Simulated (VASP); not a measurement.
# Be3N2 (P-3m1) in VASP: further runs

Be3N2 is run at these levels: PBEsol; tasks: single point.

Program: VASP 6.6.1. These are calculated values, not measurements. Logs are shortened: lines on timing, memory, paths and dates and some standing lists are left out, and cuts for length are marked.

## (1) The cell of the first run

Symmetry: P-3m1, No. 164, trigonal system. The conventional cell has a = 2.761 Å, b = 2.761 Å, c = 4.667 Å, α = 90.00°, β = 90.00°, γ = 120.00°. Be (site symmetry -3m) has 6 N at 1.98 Å and 6 Be at 2.28 Å within 2.6 Å. Be (site symmetry 3m) has 4 N at 1.66 to 1.85 Å and 6 Be at 2.12 to 2.28 Å within 2.3 Å. N (site symmetry 3m) has 7 Be at 1.66 to 1.98 Å within 2.2 Å.

## (2) Single point, PBEsol

The input, INCAR:

```
SYSTEM = Be3N2
  PREC = Accurate
  ENCUT = 520
  EDIFF = 1E-7
  ISMEAR = 0
  SIGMA = 0.02
  LREAL = .FALSE.
  LASPH = .TRUE.
  NELM = 80
  ALGO = Normal
  ISIF = 2
  LWAVE = .FALSE.
  LCHARG = .FALSE.
  GGA = PS
  NBANDS = 16
```

The input, KPOINTS:

```
regular mesh
0
G
  12 12 4
  0 0 0
```

The input, POSCAR:

```
Be3N2
1.0
    2.7614224400      0.0000000000      0.0000000000
   -1.3807112200      2.3914616600      0.0000000000
    0.0000000000      0.0000000000      4.6670220000
Be N
3 2
Direct
    0.0000000000      0.0000000000      0.0000000000
    0.6666666667      0.3333333333      0.6496330000
    0.3333333333      0.6666666667      0.3503670000
    0.3333333333      0.6666666667      0.7470580000
    0.6666666667      0.3333333333      0.2529420000
```

Potentials or basis: VASP PAW PBE potentials, release 64 (Be, N).

The run is started by

```sh
$ cat potpaw_PBE.64/Be/POTCAR potpaw_PBE.64/N/POTCAR > POTCAR
$ mpirun -np 1 vasp_std > vasp.out
```

OUTCAR:

```text
SYSTEM = Be3N2
   PREC = Accurate
   ENCUT = 520
   EDIFF = 1E-7
   ISMEAR = 0
   LREAL = .FALSE.
   LASPH = .TRUE.
   NELM = 80
   ISIF = 2
   GGA = PS

 ion  position               nearest neighbor table
   1  0.000  0.000  0.000-   4 1.98   5 1.98   5 1.98   4 1.98   5 1.98   4 1.98   3 2.28   2 2.28
                             3 2.28   2 2.28   3 2.28   2 2.28
   2  0.667  0.333  0.650-   4 1.66   4 1.66   4 1.66   5 1.85   3 2.12   3 2.12   3 2.12   1 2.28
                             1 2.28   1 2.28
   3  0.333  0.667  0.350-   5 1.66   5 1.66   5 1.66   4 1.85   2 2.12   2 2.12   2 2.12   1 2.28
                             1 2.28   1 2.28
   4  0.333  0.667  0.747-   2 1.66   2 1.66   2 1.66   3 1.85   1 1.98   1 1.98   1 1.98
   5  0.667  0.333  0.253-   3 1.66   3 1.66   3 1.66   2 1.85   1 1.98   1 1.98   1 1.98

  LATTYP: Found a hexagonal cell.
 ALAT       =     2.7614224400
 C/A-ratio  =     1.6900789725

  Lattice vectors:

 A1 = (   2.7614224400,   0.0000000000,   0.0000000000)
 A2 = (  -1.3807112200,   2.3914616600,   0.0000000000)
 A3 = (   0.0000000000,   0.0000000000,   4.6670220000)

Analysis of symmetry for initial positions (statically):
=====================================================================
 Subroutine PRICEL returns:
 Original cell was already a primitive cell.

 Routine SETGRP: Setting up the symmetry group for a
 hexagonal supercell.

 Subroutine GETGRP returns: Found 12 space group operations
 (whereof 12 operations were pure point group operations)
 out of a pool of 24 trial point group operations.

The static configuration has the point symmetry D_3d.

Analysis of symmetry for dynamics (positions and initial velocities):
=====================================================================
 Subroutine PRICEL returns:
 Original cell was already a primitive cell.

 Routine SETGRP: Setting up the symmetry group for a
 hexagonal supercell.

 Subroutine GETGRP returns: Found 12 space group operations
 (whereof 12 operations were pure point group operations)
 out of a pool of 24 trial point group operations.

The dynamic configuration has the point symmetry D_3d.

 Subroutine INISYM returns: Found 12 space group operations
 (whereof 12 operations are pure point group operations),
 and found     1 'primitive' translations

----------------------------------------------------------------------------------------

                                     Primitive cell

  volume of cell :      30.8202

  direct lattice vectors                    reciprocal lattice vectors
     2.761422440  0.000000000  0.000000000     0.362132206  0.209077155  0.000000000
    -1.380711220  2.391461660  0.000000000     0.000000000  0.418154310  0.000000000
     0.000000000  0.000000000  4.667022000     0.000000000  0.000000000  0.214269399

  length of vectors
     2.761422440  2.761422160  4.667022000     0.418154267  0.418154310  0.214269399

  position of ions in fractional coordinates (direct lattice)
     0.000000000  0.000000000  0.000000000
     0.666666667  0.333333333  0.649633000
     0.333333333  0.666666667  0.350367000
     0.333333333  0.666666667  0.747058000
     0.666666667  0.333333333  0.252942000

  ion indices of the primitive-cell ions
   primitive index   ion index
                 1           1
                 2           2
                 3           3
                 4           4
                 5           5

----------------------------------------------------------------------------------------

 KPOINTS: regular mesh

Automatic generation of k-mesh.
 Grid dimensions read from file:
 generate k-points for:   12   12    4

 Generating k-lattice:

  Cartesian coordinates                     Fractional coordinates (reciprocal lattice)
     0.030177684  0.017423096  0.000000000     0.083333333  0.000000000  0.000000000
     0.000000000  0.034846192  0.000000000     0.000000000  0.083333333  0.000000000
     0.000000000  0.000000000  0.053567350     0.000000000  0.000000000  0.250000000

  Length of vectors
     0.034846189  0.034846192  0.053567350

  Shift w.r.t. Gamma in fractional coordinates (k-lattice)
     0.000000000  0.000000000  0.000000000

 Subroutine IBZKPT returns following result:
 ===========================================

 Found     69 irreducible k-points:

 Following reciprocal coordinates:
            Coordinates               Weight
  0.000000  0.000000  0.000000      1.000000
  0.083333  0.000000  0.000000      6.000000
  0.166667  0.000000  0.000000      6.000000
  0.250000  0.000000  0.000000      6.000000
  0.333333  0.000000  0.000000      6.000000
  0.416667  0.000000  0.000000      6.000000
[... 16 lines left out ...]
  0.166667  0.000000  0.250000      6.000000
  0.000000  0.166667  0.250000      6.000000
 [... further k-points ...]
   k-points           NKPTS =     69   k-points in BZ     NKDIM =     69   number of bands    NBANDS=     16
   number of dos      NEDOS =    301   number of ions     NIONS =      5
   total plane-waves  NPLWV =  20736
   dimension x,y,z NGX =    24 NGY =   24 NGZ =   36
   dimension x,y,z NGXF=    48 NGYF=   48 NGZF=   72
   ions per type =               3   2
   NGX,Y,Z   is equivalent  to a cutoff of  14.45, 14.45, 12.82 a.u.
   NGXF,Y,Z  is equivalent  to a cutoff of  28.90, 28.90, 25.65 a.u.
 SYSTEM =  Be3N2
   PREC   = accura    normal or accurate (medium, high low for compatibility)
   ISTART =      0    job   : 0-new  1-cont  2-samecut
   ICHARG =      2    charge: 1-file 2-atom 10-const
   ISPIN  =      1    spin polarized calculation?
   LNONCOLLINEAR =      F non collinear calculations
   LSORBIT =      F    spin-orbit coupling
   LASPH  =      T    aspherical Exc in radial PAW
   ENCUT  =  520.0 eV  38.22 Ry    6.18 a.u.   5.13  5.13  8.68*2*pi/ulx,y,z
   NELM   =     80;   NELMIN=  2; NELMDL= -5     # of ELM steps
   EDIFF  = 0.1E-06   stopping-criterion for ELM
   LREAL  =      F    real-space projection
   EDIFFG = 0.1E-05   stopping-criterion for IOM
   NSW    =      0    number of steps for IOM
   IBRION =     -1    ionic relax: 0-MD 1-quasi-New 2-CG
   NFREE  =      0    steps in history (QN), initial steepest desc. (CG)
   ISIF   =      2    stress and relaxation
   ISYM   =      2    0-nonsym 1-usesym 2-fastsym
   POTIM  = 0.5000    time-step for ionic-motion
   TEBEG  =    0.0;   TEEND  =   0.0 temperature during run
   PSTRESS=    0.0 pullay stress
   NELECT =      16.0000    total number of electrons
   NUPDOWN=      -1.0000    fix difference up-down
   EMIN   =  10.00;   EMAX   =-10.00  energy-range for DOS
   EFERMI =   0.00;   METHOD = LEGACY
   ISMEAR =     0;   SIGMA  =   0.02  broadening in eV -4-tet -1-fermi 0-gaus
   EFERMI_NEDOS =   21; number of points for ismear=-14 and -15
   IALGO  =     38    algorithm
   IMIX   =      4    mixing-type and parameters
     AMIX     =   0.40;   BMIX     =  1.00
     AMIX_MAG =   1.60;   BMIX_MAG =  1.00
  volume/ion in A,a.u.               =       6.16        41.60
  Fermi-wavevector in a.u.,A,eV,Ry     =   1.315738  2.486384 23.553954  1.731167
  Thomas-Fermi vector in A             =   2.445900
   LORBIT       =      0    0 simple, 1 ext, 2 COOP (PROOUT), +10 PAW based schemes
   GGA     = PS    functional components
   LHFCALC =     F    Hartree Fock is set to
   AEXX    =    0.0000 exact exchange contribution
   IVDW    =     0    specifies the selected vdW correction
   LEPSILON=     F    determine dielectric tensor
   LRPA    =     F    only Hartree local field effects (RPA)
 non-spin polarized calculation
 Gauss-broadening in eV      SIGMA  =   0.02
  energy-cutoff  :      520.00
  volume of cell :       30.82
 maximum number of plane-waves:       841
 NGX is ok and might be reduce to    24
   NGX = 11   NGY = 11   NGZ = 17

 number of electron      16.0000002 magnetization

 Free energy of the ion-electron system (eV)
  ---------------------------------------------------
  ext. energy  EPLUGINS =         0.00000000
  ---------------------------------------------------
  free energy    TOTEN  =       -33.96807034 eV

  energy without entropy =      -33.96807034  energy(sigma->0) =      -33.96807034

 E-fermi :   7.3618     XC(G=0): -12.0522

 val. band max:        7.2739554133   @ k =   0.0833   0.0000   0.0000
 cond. band min:      11.5496548947   @ k =   0.5000   0.0000   0.5000
 fundamental gap:      4.2756994814
 Fermi energy:         7.3617846646

 k-point     1 :       0.0000    0.0000    0.0000
  band No.  band energies     occupation
      1     -10.0097      2.00000
      2      -7.3938      2.00000
      3      -1.2387      2.00000
      4       6.0034      2.00000
      5       6.0034      2.00000
      6       7.0980      2.00000
[... 8 lines left out ...]
     15      18.9958      0.00000
     16      20.8454      0.00000

 k-point     2 :       0.0833    0.0000    0.0000
  band No.  band energies     occupation
      1      -9.9027      2.00000
      2      -7.3138      2.00000
      3      -1.1218      2.00000
      4       5.3326      2.00000
      5       5.7137      2.00000
      6       6.6755      2.00000
[... 8 lines left out ...]
     15      19.1421      0.00000
     16      20.2944      0.00000

 k-point     3 :       0.1667    0.0000    0.0000
  band No.  band energies     occupation
      1      -9.5866      2.00000
      2      -7.0887      2.00000
      3      -0.7779      2.00000
      4       3.9319      2.00000
      5       5.0822      2.00000
      6       5.5911      2.00000
[... 8 lines left out ...]
     15      19.3782      0.00000
     16      19.6204      0.00000

 k-point     4 :       0.2500    0.0000    0.0000
  band No.  band energies     occupation
      1      -9.0801      2.00000
      2      -6.7728      2.00000
      3      -0.2347      2.00000
      4       2.3900      2.00000
      5       4.2196      2.00000
      6       4.4077      2.00000
[... 8 lines left out ...]
     15      20.1851      0.00000
     16      20.3612      0.00000
[... 324 lines left out ...]
 k-point    22 :       0.0000    0.0833    0.2500
  band No.  band energies     occupation
      1      -9.6474      2.00000
      2      -7.8989      2.00000
      3      -0.0043      2.00000
      4       5.1927      2.00000
      5       5.7879      2.00000
      6       5.9503      2.00000
[... 8 lines left out ...]
     15      19.0714      0.00000
     16      20.9020      0.00000

 k-point    23 :       0.1667    0.0000    0.2500
  band No.  band energies     occupation
      1      -9.3335      2.00000
      2      -7.6508      2.00000
      3       0.2917      2.00000
      4       4.0090      2.00000
      5       5.2055      2.00000
      6       5.3480      2.00000
[... 8 lines left out ...]
     15      20.2018      0.00000
     16      20.4125      0.00000

 k-point    24 :       0.0000    0.1667    0.2500
  band No.  band energies     occupation
      1      -9.3398      2.00000
      2      -7.6382      2.00000
      3       0.2655      2.00000
      4       4.0250      2.00000
      5       4.9587      2.00000
      6       5.2074      2.00000
[... 8 lines left out ...]
     15      19.6173      0.00000
     16      20.4640      0.00000

 [... further k-points ...]
[... 5 lines left out ...]
  --------------------------------------------------------------------------------------
  -------------------------------------------------------------------------------------
  Total        2.2629706      2.2629700     -0.0470645      0.0000000      0.0000000      0.0000000
  in kB      117.6395573    117.6395254     -2.4466298      0.0000000      0.0000000      0.0000000
  external PRESSURE =      77.6108176 kB  Pullay stress =       0.0000000 kB

 VOLUME and BASIS-vectors are now :
 -----------------------------------------------------------------------------
  energy-cutoff  :      520.00
  volume of cell :       30.82
      direct lattice vectors                 reciprocal lattice vectors
     2.761422440  0.000000000  0.000000000     0.362132206  0.209077155  0.000000000
    -1.380711220  2.391461660  0.000000000     0.000000000  0.418154310  0.000000000
     0.000000000  0.000000000  4.667022000     0.000000000  0.000000000  0.214269399

 POSITION                                       TOTAL-FORCE (eV/Angst)
 -----------------------------------------------------------------------------------
      0.00000      0.00000      0.00000         0.000000      0.000000      0.000000
      1.38071      0.79715      3.03185         0.000000     -0.000000     -0.046158
     -0.00000      1.59431      1.63517        -0.000000      0.000000      0.046158
     -0.00000      1.59431      3.48654         0.000000      0.000000      0.228712
      1.38071      0.79715      1.18049        -0.000000     -0.000000     -0.228712
 -----------------------------------------------------------------------------------
    total drift:                                0.000000     -0.000000     -0.000000

  FREE ENERGIE OF THE ION-ELECTRON SYSTEM (eV)
  ---------------------------------------------------
  free  energy   TOTEN  =       -33.9680703387 eV

  energy  without entropy=      -33.9680703387  energy(sigma->0) =      -33.96807034
```

Wall time 46 s (1 thread of Intel Xeon 8259CL, shared host); peak memory 0.16 GiB.

Results:

* Free energy: -33.9681 eV
* Pressure: 7.8 GPa
* Largest force: 0.229 eV/Å
* Band gap on the k mesh: 4.28 eV (least direct gap 6.16 eV)

Forces on the atoms (eV/Å):
```
Be   0.000  0.000  0.000
Be   0.000  0.000 -0.046
Be   0.000  0.000  0.046
N    0.000  0.000  0.229
N    0.000  0.000 -0.229
```

Caveat: the cell stands under pressure; the PAW data sets were made with another functional, which shifts forces and pressure a little. A k mesh can miss the band edges.

## (3) Single point, PBEsol

This run uses another cell than the first one, of 6.29 Å³/atom.

The input, INCAR:

```
PREC     = Accurate       # precision mode
ENCUT    = 520            # plane-wave cutoff, eV
EDIFF    = 1E-6           # SCF threshold, eV
ISMEAR   = 0              # smearing method
SIGMA    = 0.02           # smearing width, eV
LREAL    = False          # projectors in reciprocal space
LASPH    = True           # aspherical terms in the spheres
NELM     = 80             # most SCF steps
ALGO     = Normal         # electronic algorithm
ISIF     = 2              # what is computed and relaxed
LWAVE    = False          # write WAVECAR
LCHARG   = True           # write CHGCAR
GGA      = PS             # functional
LELF     = True           # ELF
LVHAR    = True         
NBANDS   = 16             # bands
```

The input, KPOINTS:

```
Automatic mesh
0
Gamma
  12 12 4
```

POSCAR: that of step 2 with these lines changed.

```diff
@@ -2,4 +2,4 @@
 1.0
-    2.7614224400      0.0000000000      0.0000000000
-   -1.3807112200      2.3914616600      0.0000000000
+    2.7896002200      0.0000000000      0.0000000000
+   -1.3948001100      2.4158643300      0.0000000000
     0.0000000000      0.0000000000      4.6670220000
```

Potentials or basis: VASP PAW PBE potentials, release 64 (Be, N).

The run is started by

```sh
$ cat potpaw_PBE.64/Be/POTCAR potpaw_PBE.64/N/POTCAR > POTCAR
$ mpirun -np 1 vasp_std > vasp.out
```

Wall time 43 s (1 thread of Intel Xeon 8259CL, shared host); peak memory 0.16 GiB.

The run converged. Its results:

| Quantity | Value |
| --- | --- |
| Free energy | -33.9998 eV |
| Pressure | 2.2 GPa |
| Largest force | 0.132 eV/Å |
| Band gap on the k mesh | 4.22 eV (least direct gap 6.08 eV) |

Forces on the atoms (eV/Å):
```
Be   0.000  0.000  0.000
Be   0.000  0.000 -0.030
Be   0.000  0.000  0.030
N    0.000  0.000  0.132
N    0.000  0.000 -0.132
```

Stress tensor (GPa, compression positive):
```
 4.19  0.00  0.00
 0.00  4.19  0.00
 0.00  0.00 -1.73
```

Levels at points of the mesh, in eV from the valence-band top:
| k point | band 5 | band 6 | band 7 | band 8 | band 9 | band 10 | band 11 | band 12 |
| --- | --- | --- | --- | --- | --- | --- | --- | --- |
| (0.00, 0.00, 0.00) | -1.37 | -0.27 | -0.27 | -0.06 | 6.55 | 7.45 | 8.54 | 8.54 |
| (0.50, 0.00, 0.00) | -4.91 | -3.95 | -2.63 | -1.53 | 5.84 | 7.59 | 8.25 | 8.88 |
| (0.00, 0.00, 0.50) | -1.15 | -1.15 | -0.47 | -0.47 | 6.93 | 8.15 | 8.15 | 9.21 |
| (0.50, 0.00, 0.50) | -3.14 | -2.71 | -2.47 | -2.39 | 4.22 | 7.01 | 7.95 | 9.05 |

Caveat: the PAW data sets were made with another functional, which shifts forces and pressure a little. A k mesh can miss the band edges.
